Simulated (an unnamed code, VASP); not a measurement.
# LiMgVO4 (Cmcm) in two plane-wave programs

One calculation is typed for both programs; each brings its own data sets. How far apart do they land? The two relaxations start from unlike cells of this crystal (the structure described is the unnamed code's start), so only their ends are compared.

Method: plane waves, with VASP 6.6.1 beside it; PBEsol, in the unnamed code.

## 1. Starting point

The structure is orthorhombic, space group Cmcm (No. 63). Conventional cell: a = 5.714 Å, b = 8.714 Å, c = 6.323 Å, α = 90.00°, β = 90.00°, γ = 90.00°. Li has 4 O at 1.96 to 2.12 Å nearest. Nearest to Mg lie 6 O at 2.10 to 2.15 Å. V has 4 O at 1.71 to 1.78 Å nearest. Nearest to O lie 1 V at 1.71 Å and 1 Li at 1.96 Å and 1 Mg at 2.10 Å. O has 1 V at 1.78 Å and 1 Li at 2.12 Å and 2 Mg at 2.15 Å nearest. Farther neighbours and most contacts between anions are not listed.

Coordinates:

```cif
data_structure
_symmetry_space_group_name_H-M 'Cmcm'
_symmetry_Int_Tables_number 63
_cell_length_a 5.7139
_cell_length_b 8.7143
_cell_length_c 6.3233
_cell_angle_alpha 90.000
_cell_angle_beta 90.000
_cell_angle_gamma 90.000
_cell_volume 314.86
loop_
_atom_site_label
_atom_site_type_symbol
_atom_site_symmetry_multiplicity
_atom_site_Wyckoff_symbol
_atom_site_fract_x
_atom_site_fract_y
_atom_site_fract_z
_atom_site_occupancy
Li1 Li 4 c 0.50000 0.66270 0.75000 1
Mg1 Mg 4 b 0.50000 0.00000 0.50000 1
V1 V 4 c 0.50000 0.35419 0.75000 1
O1 O 8 f 0.50000 0.23993 0.97055 1
O2 O 8 g 0.75424 0.01985 0.25000 1
```

## 2. The unnamed code: relaxation of cell and atoms, PBEsol

The unnamed code runs on its default PAW (the set named soft_2) files.

The relaxed volume is the usual yardstick between codes: in a stiff, nearly cubic crystal its relative difference is about their pressure difference at one cell divided by the bulk modulus.

input.yaml

```yaml
crystal:
  lattice:
    - [2.856953, -4.357164, 0.0]
    - [2.856953, 4.357164, 0.0]
    - [0.0, 0.0, 6.32334]
  atoms:
    - { symbol: Li, position: [0.837298, 0.162702, 0.75] }
    - { symbol: Li, position: [0.162702, 0.837298, 0.25] }
    - { symbol: Mg, position: [0.5, 0.5, 0.5] }
    - { symbol: Mg, position: [0.5, 0.5, 0.0] }
    - { symbol: V, position: [0.145813, 0.854187, 0.75] }
    - { symbol: V, position: [0.854187, 0.145813, 0.25] }
    - { symbol: O, position: [0.260065, 0.739935, 0.970546] }
    - { symbol: O, position: [0.734394, 0.774089, 0.25] }
    - { symbol: O, position: [0.265606, 0.225911, 0.75] }
    - { symbol: O, position: [0.739935, 0.260065, 0.470546] }
    - { symbol: O, position: [0.739935, 0.260065, 0.029454] }
    - { symbol: O, position: [0.774089, 0.734394, 0.75] }
    - { symbol: O, position: [0.225911, 0.265606, 0.25] }
    - { symbol: O, position: [0.260065, 0.739935, 0.529454] }
basis:
  ecutwfc: 420
  xc_grid: 2
hamiltonian:
  xc: pbesol
kpoints:
  mp_grid: { grid: [6, 6, 5] }
scf:
  occupations: { method: fixed }
  max_iter: 100
relax:
  f_tol: 0.005
  max_steps: 60
  cell: {}
output:
  forces: true
  stress: true
checkpoint:
  write: "../cell.run"
  compress: false
  write_wavefunctions: false
  write_every: 100000
```

The run is started by

```
> dft run input.yaml --threads 4 --pin off --max-ram 7536MiB --backend cpu --events-out ev --progress --plain --runs-dir out
```

Numbers of over 12 decimals in the logs are rounded to 6 here.

What it wrote:

```text
Engine: dft, aarch64-unknown-linux-gnu
Pseudopotentials: kind: paw
Pseudopotential: Li, paw, valence charge 3, recommended cutoff 420 eV (normal), Li.paw
Pseudopotential: Mg, paw, valence charge 10, recommended cutoff 420 eV (normal), Mg.paw
Pseudopotential: V, paw, valence charge 13, recommended cutoff 420 eV (normal), V.paw
Pseudopotential: O, paw, valence charge 6, recommended cutoff 420 eV (normal), O.paw
Functional definition: PBEsol
  exchange = pbesol_x
  correlation = pbesol_c
Crystal: 14 atoms, lattice volume = 157.429 Å³
Basis set: ecut = 420 eV, 3071 PW (Γ), exchange–correlation on 72×72×90 points (8 copies of the dense FFT grid, shifted against one another)
Bands: 64, of which v1, the nominal top of the filled ones, is band 50 counted from 1 (49 counted from 0)
Symmetry: 8 space group operations
Space group: Cmcm (ITA 63), of the structure as read, at distance tolerance 5.4e-5 Å
k-points: 39 of 180
Non-local potential: Li, projectors of the file, l = 0: 3, l = 1: 2, l = 2: 1
Non-local potential: Mg, projectors of the file, l = 0: 3, l = 1: 2, l = 2: 1
Non-local potential: V, projectors of the file, l = 0: 3, l = 1: 2, l = 2: 3, l = 3: 1
Non-local potential: O, projectors of the file, l = 0: 2, l = 1: 2, l = 2: 1
PAW form: soft (Blöchl's): semilocal exchange-correlation on the pseudo side does not see the compensation charge
PAW frozen core: Mg, regenerated for the run's functional, and the local potential with it (the file was generated under x = pbe(κ = 0.804, μ = 0.219515), c = pbe(β = 0.066725))
PAW frozen core: V, regenerated for the run's functional, and the local potential with it (the file was generated under x = pbe(κ = 0.804, μ = 0.219515), c = pbe(β = 0.066725))
PAW frozen core: O, regenerated for the run's functional, and the local potential with it (the file was generated under x = pbe(κ = 0.804, μ = 0.219515), c = pbe(β = 0.066725))
PAW one-centre angular grid: Li, 110 points (default); XC on 64 Gauss nodes
PAW one-centre angular grid: Mg, 110 points (default); XC on 64 Gauss nodes
PAW one-centre angular grid: V, 590 points (default); XC on 64 Gauss nodes
PAW one-centre angular grid: O, 110 points (default); XC on 64 Gauss nodes
Initial density: superposition of atomic densities (neutral atoms: chi_scale 0, normalization atom), corrected by the library's trained network
Initial wavefunctions: pseudopotential atomic-orbital guess
Functional: x = pbesol(κ = 0.804, μ = 0.123457), c = pbesol(β = 0.046)
SCF iter   1: F=—  HF=-14502.691965 eV  |F-HF|=—  |Δ(HF+E_count)|=         —  Δρ=1.48e-2  dr2=2.94e-1  ethr=1.77e-3  ⟨swp⟩=4.0  Hψ=8335  notcnv=0  defer=392
preconditioner: auto → Resta (q_TF=auto, 2.530 Å⁻¹)  ε∞=5.6  [insulator: Δε(μ)=3.103 eV  Ē_g=11.099 eV  n_scr=44 (ndim 8)  ℏωp=23.7 eV  f_vac=0.022  ε∞_Penn≈5.6]
SCF iter   2: F=—  HF=-14502.652392 eV  |F-HF|=—  |Δ(HF+E_count)|=   3.96e-2  Δρ=1.12e-2  dr2=2.25e-1  ethr=2.94e-4  ⟨swp⟩=2.0  Hψ=3870  notcnv=0  defer=415
SCF iter   3: F=—  HF=-14502.626765 eV  |F-HF|=—  |Δ(HF+E_count)|=   2.56e-2  Δρ=3.15e-3  dr2=1.68e-2  ethr=2.25e-4  ⟨swp⟩=2.0  Hψ=3183  notcnv=0  defer=208
automatic band count: iteration 3 solves 59 bands in place of 64: the levels show a gap, and the empty bands left out lie too high to hold charge; the band table lists the bands solved (type scf.n_extra_bands for more)
SCF iter   4: F=—  HF=-14502.624268 eV  |F-HF|=—  |Δ(HF+E_count)|=   2.50e-3  Δρ=9.06e-4  dr2=1.26e-3  ethr=1.68e-5  ⟨swp⟩=2.0  Hψ=3120  notcnv=0  defer=273
SCF iter   5: F=—  HF=-14502.624371 eV  |F-HF|=—  |Δ(HF+E_count)|=   1.03e-4  Δρ=5.47e-4  dr2=4.35e-4  ethr=1.26e-6  ⟨swp⟩=2.0  Hψ=3361  notcnv=0  defer=265
SCF iter   6: F=—  HF=-14502.624341 eV  |F-HF|=—  |Δ(HF+E_count)|=   2.99e-5  Δρ=1.25e-4  dr2=2.23e-5  ethr=4.35e-7  ⟨swp⟩=2.0  Hψ=3020  notcnv=0  defer=195
SCF iter   7: F=—  HF=-14502.624292 eV  |F-HF|=—  |Δ(HF+E_count)|=   4.88e-5  Δρ=2.93e-5  dr2=1.28e-6  ethr=2.23e-8  ⟨swp⟩=2.2  Hψ=3443  notcnv=0  defer=195
SCF iter   8: F=—  HF=-14502.624293 eV  |F-HF|=—  |Δ(HF+E_count)|=   7.98e-7  Δρ=8.47e-6  dr2=1.25e-7  ethr=1.28e-9  ⟨swp⟩=2.1  Hψ=3204  notcnv=0  defer=195
SCF iter   9: F=-14502.624293 eV  HF=-14502.624293 eV  |F-HF|=3.02e-10  |Δ(HF+E_count)|=   4.54e-8  Δρ=1.49e-6  dr2=4.54e-9  ethr=1.00e-10  ⟨swp⟩=3.9  Hψ=6612  notcnv=0
SCF 1 converged in 9 iterations: F = -14502.624293 eV  dr2 = 4.54e-9
  greatest PAW one-centre occupation: 1.000 electrons in one spin orbital (limit 2), on the Mg atom at site 3 (counted from 0), in its partial waves of l = 0
relax step   1: F+E_penalty+E_count = -14502.62429298 eV  Δ(F+E_penalty+E_count) = +0.000e0 eV  max|allowed force component| = 8.841e-1 eV/Å  Δτ_max = 0.0000 Å  P = -7.870 GPa  Ω = 157.429 Å³  (9 SCF iters, dr2 threshold 1.00e-7 eV, accepted)
[...]
relax step   7: F+E_penalty+E_count = -14502.84340496 eV  Δ(F+E_penalty+E_count) = -2.369e-3 eV  max|allowed force component| = 1.830e-2 eV/Å  Δτ_max = 0.0026 Å  P = -0.005 GPa  Ω = 149.820 Å³  energy of the carried Pulay correction = +2.014e-3 eV  (6 SCF iters, dr2 threshold 2.30e-7 eV, accepted)
[...]
relax step   8: F+E_penalty+E_count = -14502.84328582 eV  Δ(F+E_penalty+E_count) = +1.191e-4 eV  max|allowed force component| = 4.805e-3 eV/Å  Δτ_max = 0.0011 Å  P = +0.003 GPa  Ω = 149.863 Å³  energy of the carried Pulay correction = +1.837e-3 eV  (7 SCF iters, dr2 threshold 2.09e-8 eV, accepted)
[...]
relax step   9: F+E_penalty+E_count = -14502.84136124 eV  Δ(F+E_penalty+E_count) = +1.925e-3 eV  max|allowed force component| = 4.713e-3 eV/Å  Δτ_max = 0.0000 Å  P = -0.009 GPa  Ω = 149.863 Å³  stress off target by 1.05e-2 GPa  SCF on the basis re-selected at this cell (its energy is not comparable with the rows above)  (5 SCF iters)
basis re-selected at this cell: Δ(F+E_penalty+E_count) = +1.925e-3 eV, ΔP = -0.012 GPa vs the last step (what re-selecting the basis moved, of the pressure what is left beyond the Pulay correction that the steps carried, after the strain that the cell walked since its last selection, with what the two solves' SCF thresholds leave and, on support functions, any second-order correction that the steps lacked; it is no m [...]
SCF converged after 5 iterations
Free energy (F): -14502.841361 eV
Harris-Foulkes:  -14502.841361 eV  (|F-HF|=1.64e-11)
Internal energy: -14502.841361 eV  (E = F + TS)
E sigma→0 (E₀):  -14502.841361 eV
Fermi energy:    5.306758 eV
--- Per-component energies (eV) ---
  E_band       = -1458.309723
  E_kinetic    = 2273.165403
  E_local      = -9042.805955  (includes V_loc(G=0)·N_el)
  E_nonlocal   = 413.249212
  E_hartree    = 3414.475746
  E_xc         = -922.848655
  E_vxc        = -1182.693453  (∫ρ·V_xc dr)
  E_paw        = -3987.722222  (= ΣΔE_a)
  E_vpaw       = -748.196560  (= ΣTr[D̂ρ^β])
  E_aug_tail   = 0.020307  (compensation charges beyond the density's cutoff)
  E_ewald      = -6651.074583
  E_core_change = 0.699386  (= ΣΔE_core)
  E_smearing   = -0.000000  (= −TS)
  E_closure    = -0.000000  (closes the sum)
  Σ components = -14502.841361   (vs F -14502.841361, Δ=0.00e0)
--- Forces (eV/Å), atoms counted from 1 ---
  atom   1  Li     0.00000000     0.00061669     0.00000000
  atom   2  Li    -0.00000000    -0.00061669     0.00000000
  atom   3  Mg     0.00000000     0.00000000     0.00000000
  atom   4  Mg     0.00000000     0.00000000     0.00000000
  atom   5  V      0.00000000    -0.00471342    -0.00000000
  atom   6  V     -0.00000000     0.00471342     0.00000000
  atom   7  O     -0.00000000     0.00250234    -0.00130971
  atom   8  O     -0.00059463    -0.00140338     0.00000000
  atom   9  O      0.00059463     0.00140338    -0.00000000
  atom  10  O      0.00000000    -0.00250234    -0.00130971
  atom  11  O      0.00000000    -0.00250234     0.00130971
  atom  12  O     -0.00059463     0.00140338    -0.00000000
  atom  13  O      0.00059463    -0.00140338     0.00000000
  atom  14  O     -0.00000000     0.00250234     0.00130971
  max |Σ_I F_I| component: 3.47e-18 eV/Å
--- Stress (GPa, compression-positive) ---
       -0.008219      -0.000000       0.000000
       -0.000000      -0.009695       0.000000
        0.000000       0.000000      -0.010537
  P = ⅓ Tr σ = -0.0095 GPa (-0.095 kbar)
--- Relaxed structure (7 steps of the walk, 7 accepted, 2 SCFs on fresh bases) ---
  F+E_penalty+E_count = -14502.84136124 eV   max|allowed force component| = 4.713e-3 eV/Å   (the final SCF, on the basis selected at the relaxed cell)
  cell:  # Å, volume = 149.8633 Å³
    - [2.808571, -4.285862, 7.718366011522388e-18]
    - [2.808571, 4.285862, -7.71836601152239e-18]
    - [0, -1.1201288851027864e-17, 6.225032]
  atoms:
    - { symbol: Li, position: [0.837645, 0.162355, 0.750000] }
    - { symbol: Li, position: [0.162355, 0.837645, 0.25] }
    - { symbol: Mg, position: [0.5, 0.5, 0.5] }
    - { symbol: Mg, position: [0.5, 0.5, 0] }
    - { symbol: V, position: [0.145312, 0.854688, 0.750000] }
    - { symbol: V, position: [0.854688, 0.145312, 0.25] }
    - { symbol: O, position: [0.258796, 0.741204, 0.970144] }
    - { symbol: O, position: [0.734912, 0.774712, 0.25] }
    - { symbol: O, position: [0.265088, 0.225288, 0.750000] }
    - { symbol: O, position: [0.741204, 0.258796, 0.470144] }
    - { symbol: O, position: [0.741204, 0.258796, 0.029856] }
    - { symbol: O, position: [0.774712, 0.734912, 0.750000] }
    - { symbol: O, position: [0.225288, 0.265088, 0.25] }
    - { symbol: O, position: [0.258796, 0.741204, 0.529856] }
```

Run time: 47 s. Hardware: 4 threads of Arm Neoverse V1, shared host; peak memory 0.73 GiB.

Reading the cycles: dr2 is the Hartree energy of the density residual (eV), the measure of convergence; HF is the Harris–Foulkes estimate of the energy, which meets the free energy F at convergence.

(Part 1 of 2 ends here.)

[Lines on the potential files, build, host, timing and source positions are cut from VASP's logs without a mark.]

[Logs are printed without paths, hosts, clocks, repeated set-up lines and the standing remarks that a program may print on its own settings, such as how far it seeks lower states.]

[Hosts, paths, dates, database ids (printed as entryN), source tags and the programs' standing remarks are cut or masked in the printed files.]

[VASP runs that did not converge can be left out without a line of their own.]
